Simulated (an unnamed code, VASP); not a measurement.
**Cross-check of Bi2TeSe2 between VASP and the unnamed code**

Wanted: the spread between two codes on one cell, functional and k mesh. Of the first pair: The structure shown is the start of the unnamed-code relaxation below; VASP solves that cell, so the two are compared at the walk's first step.

Method: plane waves, with VASP 6.6.1 beside it; PBEsol with D3(BJ), in the unnamed code.

## Step 1: The starting structure

The cell holds 5 atoms: 2 Se, 2 Bi and 1 Te. Its edges and angles: a = 4.183 Å, b = 4.183 Å, c = 22.094 Å, α = 90.0°, β = 90.0°, γ = 120.0°. It derives from Bi2TeSe2 (Skippenite). As first built, before any earlier steps moved the atoms or strained the cell (in the runner's words): kind sheets cut from a layered crystal; sheets 1. Regions: layer 1, 1 atom (1 Se); layer 2, 1 atom (1 Se); layer 3, 1 atom (1 Bi); other layers, 2 atoms (1 Bi and 1 Te). Vacuum lies along c.

## Step 2: unnamed code: relaxation, PBEsol with D3(BJ)

The unnamed code runs on its default PAW (the set named soft_2) files.

The two programs are compared at the cell with which this relaxation starts, whose forces are those of its first step.

Input file input.yaml:

```yaml
crystal:
  lattice:
    - [4.183, 0.0, 0.0]
    - [-2.0915, 3.622584264, 0.0]
    - [0.0, 0.0, 22.0938882666]
  atoms:
    - { symbol: Se, position: [0.333333333, 0.666666667, 0.660539607] }
    - { symbol: Bi, position: [0.0, 0.0, 0.585360298] }
    - { symbol: Te, position: [0.666666667, 0.333333333, 0.5] }
    - { symbol: Bi, position: [0.333333333, 0.666666667, 0.414639702] }
    - { symbol: Se, position: [0.0, 0.0, 0.339460393] }
kpoints:
  mp_grid: { grid: [6, 6, 1] }
scf:
  occupations: { method: fermi_dirac, width: 0.02 }
  n_extra_bands: 8
hamiltonian:
  xc: pbesol
  pseudopotentials: { kind: paw }
  dispersion: d3bj
output:
  forces: true
  write_potential: true
  volumetric_format: []
relax:
  f_tol: 0.03
  max_steps: 45
  cell: { fix: [c, alpha, beta] }
```

The run is started by

```
$ dft run input.yaml --threads 4 --pin off --max-ram 12288MiB --backend cpu --events-out ev --progress --plain --runs-dir out
```

Numbers of over 12 decimals in the logs are rounded to 6 here.

Output:

```text
scf.n_extra_bands = 8 over 39 filled bands (N_el = 78.0): the run solves 47 bands
Engine: dft, x86_64-unknown-linux-gnu
Pseudopotentials: kind: paw
Pseudopotential: Se, paw, valence charge 16, recommended cutoff 420 eV (normal), Se.paw
Pseudopotential: Bi, paw, valence charge 15, recommended cutoff 420 eV (normal), Bi.paw
Pseudopotential: Te, paw, valence charge 16, recommended cutoff 420 eV (normal), Te.paw
Functional definition: PBEsol
  exchange = pbesol_x
  correlation = pbesol_c
Crystal: 5 atoms, lattice volume = 334.795 Å³
Basis set: ecut = 420 eV, 6439 PW (Γ), exchange–correlation on 60×60×300 points (8 copies of the dense FFT grid, shifted against one another)
Bands: 47, of which v1, the nominal top of the filled ones, is band 39 counted from 1 (38 counted from 0)
Symmetry: 12 space group operations
Space group: P-3m1 (ITA 164), of the structure as read, at distance tolerance 6.9e-5 Å
k-points: 7 of 36
Non-local potential: Se, projectors of the file, l = 0: 2, l = 1: 2, l = 2: 3, l = 3: 1
Non-local potential: Bi, projectors of the file, l = 0: 2, l = 1: 2, l = 2: 2, l = 3: 2
Non-local potential: Te, projectors of the file, l = 0: 2, l = 1: 2, l = 2: 2, l = 3: 2
PAW form: soft (Blöchl's): semilocal exchange-correlation on the pseudo side does not see the compensation charge
PAW frozen core: Se, regenerated for the run's functional, and the local potential with it (the file was generated under x = pbe(κ = 0.804, μ = 0.219515), c = pbe(β = 0.066725))
PAW frozen core: Bi, regenerated for the run's functional, and the local potential with it (the file was generated under x = pbe(κ = 0.804, μ = 0.219515), c = pbe(β = 0.066725))
PAW frozen core: Te, regenerated for the run's functional, and the local potential with it (the file was generated under x = pbe(κ = 0.804, μ = 0.219515), c = pbe(β = 0.066725))
PAW one-centre angular grid: Se, 590 points (default); XC on 64 Gauss nodes
PAW one-centre angular grid: Bi, 590 points (default); XC on 64 Gauss nodes
PAW one-centre angular grid: Te, 590 points (default); XC on 64 Gauss nodes
Initial density: superposition of atomic densities (neutral atoms: chi_scale 0, normalization atom), corrected by the library's trained network
Initial wavefunctions: pseudopotential atomic-orbital guess
Functional: x = pbesol(κ = 0.804, μ = 0.123457), c = pbesol(β = 0.046)
SCF iter   1: F=—  HF=-42236.520311 eV  |F-HF|=—  |Δ(HF+E_count)|=         —  Δρ=1.81e-3  dr2=2.66e-2  ethr=1.77e-3  ⟨swp⟩=12.1  Hψ=1649  notcnv=0
preconditioner: auto → Resta (q_TF=auto, 2.140 Å⁻¹)  ε∞=2.4  [insulator: Δε(μ)=0.991 eV  Ē_g=9.025 eV  σ=0.020 eV  W_gap=1.00  n_scr=68 (ndim 8)  ℏωp=10.7 eV  f_vac=0.551  D(μ)=0.00/eV (n_scr^D=0)  ε∞_Penn≈2.4  vacuum switching on, ρ_ref=5.9e-3 e/Å³]
SCF iter   2: F=—  HF=-42236.516786 eV  |F-HF|=—  |Δ(HF+E_count)|=   3.53e-3  Δρ=9.11e-4  dr2=1.17e-2  ethr=3.41e-5  ⟨swp⟩=3.3  Hψ=564  notcnv=0  defer=14
SCF iter   3: F=—  HF=-42236.516206 eV  |F-HF|=—  |Δ(HF+E_count)|=   5.80e-4  Δρ=5.77e-4  dr2=5.47e-3  ethr=1.50e-5  ⟨swp⟩=2.9  Hψ=419  notcnv=0  defer=14
SCF iter   4: F=—  HF=-42236.515829 eV  |F-HF|=—  |Δ(HF+E_count)|=   3.77e-4  Δρ=2.49e-4  dr2=5.31e-4  ethr=7.01e-6  ⟨swp⟩=1.4  Hψ=319  notcnv=0  defer=14
SCF iter   5: F=—  HF=-42236.515880 eV  |F-HF|=—  |Δ(HF+E_count)|=   5.09e-5  Δρ=7.55e-5  dr2=2.48e-5  ethr=6.80e-7  ⟨swp⟩=1.9  Hψ=353  notcnv=0  defer=14
SCF iter   6: F=—  HF=-42236.515659 eV  |F-HF|=—  |Δ(HF+E_count)|=   2.20e-4  Δρ=1.35e-5  dr2=1.59e-6  ethr=3.18e-8  ⟨swp⟩=2.0  Hψ=411  notcnv=0  defer=14
SCF iter   7: F=-42236.515660 eV  HF=-42236.515660 eV  |F-HF|=1.62e-8  |Δ(HF+E_count)|=   7.09e-7  Δρ=2.65e-6  dr2=3.86e-8  ethr=1.28e-10  ⟨swp⟩=9.6  Hψ=2744  notcnv=0
SCF 1 converged in 7 iterations: F = -42236.515660 eV  dr2 = 3.86e-8
  greatest PAW one-centre occupation: 1.000 electrons in one spin orbital (limit 2), on the Se atom at site 4 (counted from 0), in its partial waves of l = 2
relax step   1: F+E_penalty+E_count = -42236.51566008 eV  Δ(F+E_penalty+E_count) = +0.000e0 eV  max|allowed force component| = 1.801e0 eV/Å  Δτ_max = 0.0000 Å  P = +0.015 GPa  Ω = 334.795 Å³  fix = [c, alpha, beta]  reactions: c +0.452 GPa  (7 SCF iters, dr2 threshold 1.00e-7 eV, accepted)
[...]
relax step   5: F+E_penalty+E_count = -42236.83621536 eV  Δ(F+E_penalty+E_count) = -1.520e-4 eV  max|allowed force component| = 1.705e-3 eV/Å  Δτ_max = 0.0010 Å  P = -0.011 GPa  Ω = 326.625 Å³  energy of the carried Pulay correction = +5.794e-4 eV  fix = [c, alpha, beta]  reactions: c -0.011 GPa  (5 SCF iters, dr2 threshold 8.60e-9 eV, accepted)
[...]
relax step   6: F+E_penalty+E_count = -42236.83563538 eV  Δ(F+E_penalty+E_count) = +5.800e-4 eV  max|allowed force component| = 1.659e-3 eV/Å  Δτ_max = 0.0000 Å  P = -0.011 GPa  Ω = 326.625 Å³  fix = [c, alpha, beta]  reactions: c -0.011 GPa  stress off target by 1.08e-2 GPa on what of the cell is left free  SCF on the basis re-selected at this cell (its energy is not comparable with the rows above)  (7 SCF iters)
basis re-selected at this cell: Δ(F+E_penalty+E_count) = +5.800e-4 eV, ΔP = +0.000 GPa vs the last step (what re-selecting the basis moved, of the pressure what is left beyond the Pulay correction that the steps carried, after the strain that the cell walked since its last selection, with what the two solves' SCF thresholds leave and, on support functions, any second-order correction that the steps lacked; it is no m [...]
WARN: The output density's exchange-correlation potential varies sharply where the density is thin. Do not read a vacuum level from v_tot or v_xc, or from such a field of the output density. On a cell that repeats whose density bears no net charge and no dipole along the vacuum's axis use v_es (v_loc + v_h of the components); under efield.dipole_correction with no amplitude use v_es + v_field, which holds any externa [...]
SCF converged after 7 iterations
Free energy (F): -42236.835635 eV
Harris-Foulkes:  -42236.835635 eV  (|F-HF|=1.46e-11)
Internal energy: -42236.835635 eV  (E = F + TS)
E sigma→0 (E₀):  -42236.835635 eV
Fermi energy:    1.360880 eV
--- Per-component energies (eV) ---
  E_band       = -1834.059190
  E_kinetic    = 1022.355320
  E_local      = -54551.604649  (includes V_loc(G=0)·N_el)
  E_nonlocal   = -365.326829
  E_hartree    = 26584.971819
  E_xc         = -632.164245
  E_vxc        = -590.275362  (∫ρ·V_xc dr)
  E_paw        = -29338.879281  (= ΣΔE_a)
  E_vpaw       = -519.149087  (= ΣTr[D̂ρ^β])
  E_aug_tail   = -0.002257  (compensation charges beyond the density's cutoff)
  E_ewald      = 15042.807933
  E_disp       = -1.564668  (pairwise vdW)
  E_core_change = 2.571221  (= ΣΔE_core)
  E_smearing   = -0.000000  (= −TS)
  E_closure    = -0.000000  (closes the sum)
  Σ components = -42236.835635   (vs F -42236.835635, Δ=0.00e0)
--- Forces (eV/Å), atoms counted from 1 ---
  atom   1  Se    -0.00000000    -0.00000000    -0.00123280
  atom   2  Bi     0.00000000     0.00000000     0.00165915
  atom   3  Te     0.00000000     0.00000000     0.00000000
  atom   4  Bi    -0.00000000    -0.00000000    -0.00165915
  atom   5  Se     0.00000000     0.00000000     0.00123280
  max |Σ_I F_I| component: 4.63e-18 eV/Å
--- Stress (GPa, compression-positive) ---
       -0.010797       0.000000      -0.000000
        0.000000      -0.010797      -0.000000
       -0.000000      -0.000000      -0.010528
  P = ⅓ Tr σ = -0.0107 GPa (-0.107 kbar)
--- Band table (eV; the first three rows and the last of 7) ---
  k-point 0: bands = [... 35 lower, -0.0076, 0.2676, 0.6043, 0.6043, 1.9604, 2.7576, 2.7576, 3.5498, ... 4 higher]
  k-point 1: bands = [... 35 lower, -0.5909, 0.4183, 0.5332, 0.7253, 2.3136, 3.0340, 3.0984, 3.7689, ... 4 higher]
  k-point 2: bands = [... 35 lower, -0.8473, -0.3666, 0.2904, 0.3622, 2.3823, 3.3521, 3.3660, 4.3357, ... 4 higher]
  k-point 6: bands = [... 35 lower, -1.7840, -0.5456, 0.2671, 0.2671, 2.9822, 3.5059, 3.5059, 5.2719, ... 4 higher]
--- Relaxed structure (5 steps of the walk, 5 accepted, 1 SCFs on fresh bases) ---
  F+E_penalty+E_count = -42236.83563538 eV   max|allowed force component| = 1.659e-3 eV/Å   (the final SCF, on the basis selected at the relaxed cell)
  cell:  # Å, volume = 326.6249 Å³
    - [4.131648, 0, 0]
    - [-2.065824, 3.578112, 0]
    - [0, 0, 22.0938882666]
  atoms:
    - { symbol: Se, position: [0.333333, 0.666667, 0.664818] }
    - { symbol: Bi, position: [2.3261478539800277e-17, -1.7393494072967975e-17, 0.595120] }
    - { symbol: Te, position: [0.666667, 0.333333, 0.5] }
    - { symbol: Bi, position: [0.333333, 0.666667, 0.404880] }
    - { symbol: Se, position: [1.375613679487509e-17, -1.7393494072967966e-17, 0.335182] }
```

Elapsed: 12 s, on 4 threads of Intel Xeon Platinum 8259CL at 2.50GHz (Skylake/Cascade Lake), shared host; peak memory 0.92 GiB.

[end of part 1 of 2]

[Lines on the potential files, build, host, timing and source positions are cut from VASP's logs without a mark.]

[Logs are printed without paths, hosts, clocks, repeated set-up lines and the standing remarks that a program may print on its own settings, such as how far it seeks lower states.]

[Hosts, paths, dates, database ids (printed as entryN), source tags and the programs' standing remarks are cut or masked in the printed files.]

[VASP runs that did not converge can be left out without a line of their own.]
